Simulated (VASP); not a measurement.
# SrCd (Pmmm) in VASP: single point with PBEsol

Aim: the single point of SrCd with PBEsol.

Everything below comes from runs of VASP 6.6.1. Logs are shortened: lines on timing, memory, paths and dates and some standing lists are left out, and cuts for length are marked.

## Step 1: The cell of the first run

It takes space group Pmmm (No. 47, orthorhombic). Conventional cell: a = 3.928 Å, b = 4.003 Å, c = 4.078 Å, α = 90.00°, β = 90.00°, γ = 90.00°. Sr (site symmetry mmm) has 8 Cd at 3.47 Å and 6 Sr at 3.93 to 4.08 Å within 4.6 Å. Within 4.6 Å of Cd (site symmetry mmm) lie 8 Sr at 3.47 Å and 6 Cd at 3.93 to 4.08 Å.

## Step 2: Single point, PBEsol (strain +0.0187 x Voigt [1, -1, 0, 0, 0, 0])

The input, INCAR:

```
ALGO = Fast ; EDIFF = 1E-6
ENCUT = 520 ; GGA = PS
ISIF = 2 ; ISMEAR = 0
LASPH = True ; LCHARG = False
LREAL = False ; LWAVE = False
NBANDS = 18 ; NELM = 60
PREC = Accurate ; SIGMA = 0.15
```

The input, KPOINTS:

```
k-points
0
Gamma
  12 12 12
```

The input, POSCAR:

```
SrCd
1.0
    4.0778561000      0.0000000000      0.0000000000
    0.0000000000      3.9281439000      0.0000000000
    0.0000000000      0.0000000000      4.0030000000
Sr Cd
1 1
Direct
    0.5000000000      0.5000000000      0.5000000000
    0.0000000000      0.0000000000      0.0000000000
```

Potentials or basis: VASP PAW PBE potentials, release 64 (Sr_sv, Cd).

On the command line:

```
cat potpaw_PBE.64/Sr_sv/POTCAR potpaw_PBE.64/Cd/POTCAR > POTCAR
mpirun -np 1 vasp_std > vasp.out
```

OUTCAR:

```text
EDIFF = 1E-6
   ENCUT = 520
   GGA = PS
   ISIF = 2
   ISMEAR = 0
   LASPH = True
   LREAL = False
   NELM = 60
   PREC = Accurate

 ion  position               nearest neighbor table
   1  0.500  0.500  0.500-   2 3.47   2 3.47   2 3.47   2 3.47   2 3.47   2 3.47   2 3.47   2 3.47

   2  0.000  0.000  0.000-   1 3.47   1 3.47   1 3.47   1 3.47   1 3.47   1 3.47   1 3.47   1 3.47

  LATTYP: Found a simple orthorhombic cell.
 ALAT       =     3.9281439000
 B/A-ratio  =     1.0190563538
 C/A-ratio  =     1.0381127076

  Lattice vectors:

 A1 = (   0.0000000000,   3.9281439000,   0.0000000000)
 A2 = (   0.0000000000,   0.0000000000,   4.0030000000)
 A3 = (   4.0778561000,   0.0000000000,   0.0000000000)

Analysis of symmetry for initial positions (statically):
=====================================================================
 Subroutine PRICEL returns:
 Original cell was already a primitive cell.

 Routine SETGRP: Setting up the symmetry group for a
 simple orthorhombic supercell.

 Subroutine GETGRP returns: Found  8 space group operations
 (whereof  8 operations were pure point group operations)
 out of a pool of  8 trial point group operations.

The static configuration has the point symmetry D_2h.

Analysis of symmetry for dynamics (positions and initial velocities):
=====================================================================
 Subroutine PRICEL returns:
 Original cell was already a primitive cell.

 Routine SETGRP: Setting up the symmetry group for a
 simple orthorhombic supercell.

 Subroutine GETGRP returns: Found  8 space group operations
 (whereof  8 operations were pure point group operations)
 out of a pool of  8 trial point group operations.

The dynamic configuration has the point symmetry D_2h.

 Subroutine INISYM returns: Found  8 space group operations
 (whereof  8 operations are pure point group operations),
 and found     1 'primitive' translations

----------------------------------------------------------------------------------------

                                     Primitive cell

  volume of cell :      64.1217

  direct lattice vectors                    reciprocal lattice vectors
     4.077856100  0.000000000  0.000000000     0.245226898  0.000000000  0.000000000
     0.000000000  3.928143900  0.000000000     0.000000000  0.254573159  0.000000000
     0.000000000  0.000000000  4.003000000     0.000000000  0.000000000  0.249812641

  length of vectors
     4.077856100  3.928143900  4.003000000     0.245226898  0.254573159  0.249812641

  position of ions in fractional coordinates (direct lattice)
     0.500000000  0.500000000  0.500000000
     0.000000000  0.000000000  0.000000000

  ion indices of the primitive-cell ions
   primitive index   ion index
                 1           1
                 2           2

----------------------------------------------------------------------------------------

 KPOINTS: k-points

Automatic generation of k-mesh.
 Grid dimensions read from file:
 generate k-points for:   12   12   12

 Generating k-lattice:

  Cartesian coordinates                     Fractional coordinates (reciprocal lattice)
     0.020435575  0.000000000  0.000000000     0.083333333  0.000000000  0.000000000
     0.000000000  0.021214430  0.000000000     0.000000000  0.083333333  0.000000000
     0.000000000  0.000000000  0.020817720     0.000000000  0.000000000  0.083333333

  Length of vectors
     0.020435575  0.021214430  0.020817720

  Shift w.r.t. Gamma in fractional coordinates (k-lattice)
     0.000000000  0.000000000  0.000000000

 Subroutine IBZKPT returns following result:
 ===========================================

 Found    343 irreducible k-points:

 Following reciprocal coordinates:
            Coordinates               Weight
  0.000000  0.000000  0.000000      1.000000
  0.083333  0.000000  0.000000      2.000000
  0.166667  0.000000  0.000000      2.000000
  0.250000  0.000000  0.000000      2.000000
  0.333333  0.000000  0.000000      2.000000
  0.416667  0.000000  0.000000      2.000000
[... 16 lines left out ...]
  0.083333  0.250000  0.000000      4.000000
  0.166667  0.250000  0.000000      4.000000
 [... further k-points ...]
   k-points           NKPTS =    343   k-points in BZ     NKDIM =    343   number of bands    NBANDS=     18
   number of dos      NEDOS =    301   number of ions     NIONS =      2
   total plane-waves  NPLWV =  27000
   dimension x,y,z NGX =    30 NGY =   30 NGZ =   30
   dimension x,y,z NGXF=    60 NGYF=   60 NGZF=   60
   ions per type =               1   1
   NGX,Y,Z   is equivalent  to a cutoff of  12.23, 12.70, 12.46 a.u.
   NGXF,Y,Z  is equivalent  to a cutoff of  24.46, 25.39, 24.92 a.u.
 SYSTEM =  unknown system
   PREC   = accura    normal or accurate (medium, high low for compatibility)
   ISTART =      0    job   : 0-new  1-cont  2-samecut
   ICHARG =      2    charge: 1-file 2-atom 10-const
   ISPIN  =      1    spin polarized calculation?
   LNONCOLLINEAR =      F non collinear calculations
   LSORBIT =      F    spin-orbit coupling
   LASPH  =      T    aspherical Exc in radial PAW
   ENCUT  =  520.0 eV  38.22 Ry    6.18 a.u.   7.58  7.30  7.44*2*pi/ulx,y,z
   NELM   =     60;   NELMIN=  2; NELMDL= -5     # of ELM steps
   EDIFF  = 0.1E-05   stopping-criterion for ELM
   LREAL  =      F    real-space projection
   EDIFFG = 0.1E-04   stopping-criterion for IOM
   NSW    =      0    number of steps for IOM
   IBRION =     -1    ionic relax: 0-MD 1-quasi-New 2-CG
   NFREE  =      0    steps in history (QN), initial steepest desc. (CG)
   ISIF   =      2    stress and relaxation
   ISYM   =      2    0-nonsym 1-usesym 2-fastsym
   POTIM  = 0.5000    time-step for ionic-motion
   TEBEG  =    0.0;   TEEND  =   0.0 temperature during run
   PSTRESS=    0.0 pullay stress
   NELECT =      22.0000    total number of electrons
   NUPDOWN=      -1.0000    fix difference up-down
   EMIN   =  10.00;   EMAX   =-10.00  energy-range for DOS
   EFERMI =   0.00;   METHOD = LEGACY
   ISMEAR =     0;   SIGMA  =   0.15  broadening in eV -4-tet -1-fermi 0-gaus
   EFERMI_NEDOS =   21; number of points for ismear=-14 and -15
   IALGO  =     68    algorithm
   IMIX   =      4    mixing-type and parameters
     AMIX     =   0.40;   BMIX     =  1.00
     AMIX_MAG =   1.60;   BMIX_MAG =  1.00
  volume/ion in A,a.u.               =      32.06       216.36
  Fermi-wavevector in a.u.,A,eV,Ry     =   1.146078  2.165773 17.871175  1.313494
  Thomas-Fermi vector in A             =   2.282764
   LORBIT       =      0    0 simple, 1 ext, 2 COOP (PROOUT), +10 PAW based schemes
   GGA     = PS    functional components
   LHFCALC =     F    Hartree Fock is set to
   AEXX    =    0.0000 exact exchange contribution
   IVDW    =     0    specifies the selected vdW correction
   LEPSILON=     F    determine dielectric tensor
   LRPA    =     F    only Hartree local field effects (RPA)
 non-spin polarized calculation
 RMM-DIIS sequential band-by-band and
 Gauss-broadening in eV      SIGMA  =   0.15
  energy-cutoff  :      520.00
  volume of cell :       64.12
 maximum number of plane-waves:      1754
   NGX = 15   NGY = 15   NGZ = 15

 number of electron      21.9999997 magnetization

 Free energy of the ion-electron system (eV)
  ---------------------------------------------------
  ext. energy  EPLUGINS =         0.00000000
  ---------------------------------------------------
  free energy    TOTEN  =        -3.68022974 eV

  energy without entropy =       -3.66231462  energy(sigma->0) =       -3.67127218

 E-fermi :   2.1609     XC(G=0):  -9.2875

 val. band max:        2.1588252892   @ k =   0.3333   0.5000   0.2500
 cond. band min:       2.1617813310   @ k =   0.0833   0.5000   0.5000
 fundamental gap:      0.0029560418
 Fermi energy:         2.1609465054

 k-point     1 :       0.0000    0.0000    0.0000
  band No.  band energies     occupation
      1     -33.5266      2.00000
      2     -15.4957      2.00000
      3     -15.4842      2.00000
      4     -15.4721      2.00000
      5      -6.4619      2.00000
      6      -6.4504      2.00000
[... 10 lines left out ...]
     17       7.4035      0.00000
     18       7.4940      0.00000

 k-point     2 :       0.0833    0.0000    0.0000
  band No.  band energies     occupation
      1     -33.5259      2.00000
      2     -15.5096      2.00000
      3     -15.4833      2.00000
      4     -15.4712      2.00000
      5      -6.4598      2.00000
      6      -6.4403      2.00000
[... 10 lines left out ...]
     17       7.6321      0.00000
     18       7.7769      0.00000

 k-point     3 :       0.1667    0.0000    0.0000
  band No.  band energies     occupation
      1     -33.5241      2.00000
      2     -15.5472      2.00000
      3     -15.4808      2.00000
      4     -15.4687      2.00000
      5      -6.4550      2.00000
      6      -6.4121      2.00000
[... 10 lines left out ...]
     17       8.2685      0.00000
     18       8.4391      0.00000

 k-point     4 :       0.2500    0.0000    0.0000
  band No.  band energies     occupation
      1     -33.5217      2.00000
      2     -15.5980      2.00000
      3     -15.4774      2.00000
      4     -15.4653      2.00000
      5      -6.4486      2.00000
      6      -6.3735      2.00000
[... 375 lines left out ...]
      4     -15.4733      2.00000
      5      -6.4356      2.00000
      6      -6.3636      2.00000
[... 10 lines left out ...]
     17       8.8670      0.00000
     18       9.0279      0.00000

 k-point    23 :       0.0833    0.2500    0.0000
  band No.  band energies     occupation
      1     -33.5182      2.00000
      2     -15.6096      2.00000
      3     -15.4975      2.00000
      4     -15.4722      2.00000
      5      -6.4290      2.00000
      6      -6.3593      2.00000
[... 10 lines left out ...]
     17       8.4565      0.00000
     18       9.2451      0.00000

 k-point    24 :       0.1667    0.2500    0.0000
  band No.  band energies     occupation
      1     -33.5165      2.00000
      2     -15.6053      2.00000
      3     -15.5324      2.00000
      4     -15.4691      2.00000
      5      -6.4142      2.00000
      6      -6.3449      2.00000
[... 10 lines left out ...]
     17       7.8764      0.00000
     18       9.6726      0.00000

 [... further k-points ...]

------------------------ aborting loop because EDIFF is reached ----------------------------------------

  FORCE on cell =-STRESS in cart. coord.  units (eV):
  Direction    XX          YY          ZZ          XY          YZ          ZX
  --------------------------------------------------------------------------------------
  -------------------------------------------------------------------------------------
  Total       -0.2669659     -0.0727242     -0.1913633      0.0000000      0.0000000      0.0000000
  in kB       -6.6705474     -1.8171250     -4.7815027      0.0000000      0.0000000      0.0000000
  external PRESSURE =      -4.4230584 kB  Pullay stress =       0.0000000 kB

 VOLUME and BASIS-vectors are now :
 -----------------------------------------------------------------------------
  energy-cutoff  :      520.00
  volume of cell :       64.12
      direct lattice vectors                 reciprocal lattice vectors
     4.077856100  0.000000000  0.000000000     0.245226898  0.000000000  0.000000000
     0.000000000  3.928143900  0.000000000     0.000000000  0.254573159  0.000000000
     0.000000000  0.000000000  4.003000000     0.000000000  0.000000000  0.249812641

 POSITION                                       TOTAL-FORCE (eV/Angst)
 -----------------------------------------------------------------------------------
      2.03893      1.96407      2.00150         0.000000      0.000000      0.000000
      0.00000      0.00000      0.00000         0.000000      0.000000      0.000000
 -----------------------------------------------------------------------------------
    total drift:                                0.000000      0.000000     -0.000000

  FREE ENERGIE OF THE ION-ELECTRON SYSTEM (eV)
  ---------------------------------------------------
  free  energy   TOTEN  =        -3.6802297444 eV

  energy  without entropy=       -3.6623146218  energy(sigma->0) =       -3.67127218
```

It took 8.9 min on 1 thread of Intel Xeon 8259CL, shared host; peak memory 0.5 GiB.

What came out:

```yaml
Free_energy: -3.6802 eV
Pressure: -0.4 GPa
Band_gap_on_the_k_mesh: zero (bands 11 and 12 overlap by 2.09 eV)
```

Stress tensor (GPa, compression positive):
```
-0.67  0.00  0.00
 0.00 -0.18  0.00
 0.00  0.00 -0.48
```

Levels at points of the mesh, in eV from the Fermi level:
```csv
k point,band 9,band 10,band 11,band 12,band 13,band 14
"(0.00, 0.00, 0.00)",-8.46,-5.84,1.31,1.34,3.70,4.01
"(0.50, 0.00, 0.00)",-8.44,-3.72,-2.49,1.68,2.23,2.48
"(0.00, 0.50, 0.00)",-8.43,-3.49,-2.39,1.78,2.02,2.25
"(0.50, 0.50, 0.00)",-8.33,-3.14,-0.08,0.04,1.10,3.77
"(0.00, 0.00, 0.50)",-8.44,-3.61,-2.44,1.72,2.01,2.49
"(0.50, 0.00, 0.50)",-8.34,-3.24,-0.11,-0.05,1.00,3.97
"(0.00, 0.50, 0.50)",-8.32,-3.05,0.01,0.07,1.20,3.68
"(0.50, 0.50, 0.50)",-8.32,-0.81,-0.80,-0.78,-0.76,4.59
```

Caveat: the cell differs from its parent crystal (strain +0.0187 x Voigt [1, -1, 0, 0, 0, 0]); the PAW data sets were made with another functional, which shifts forces and pressure a little.
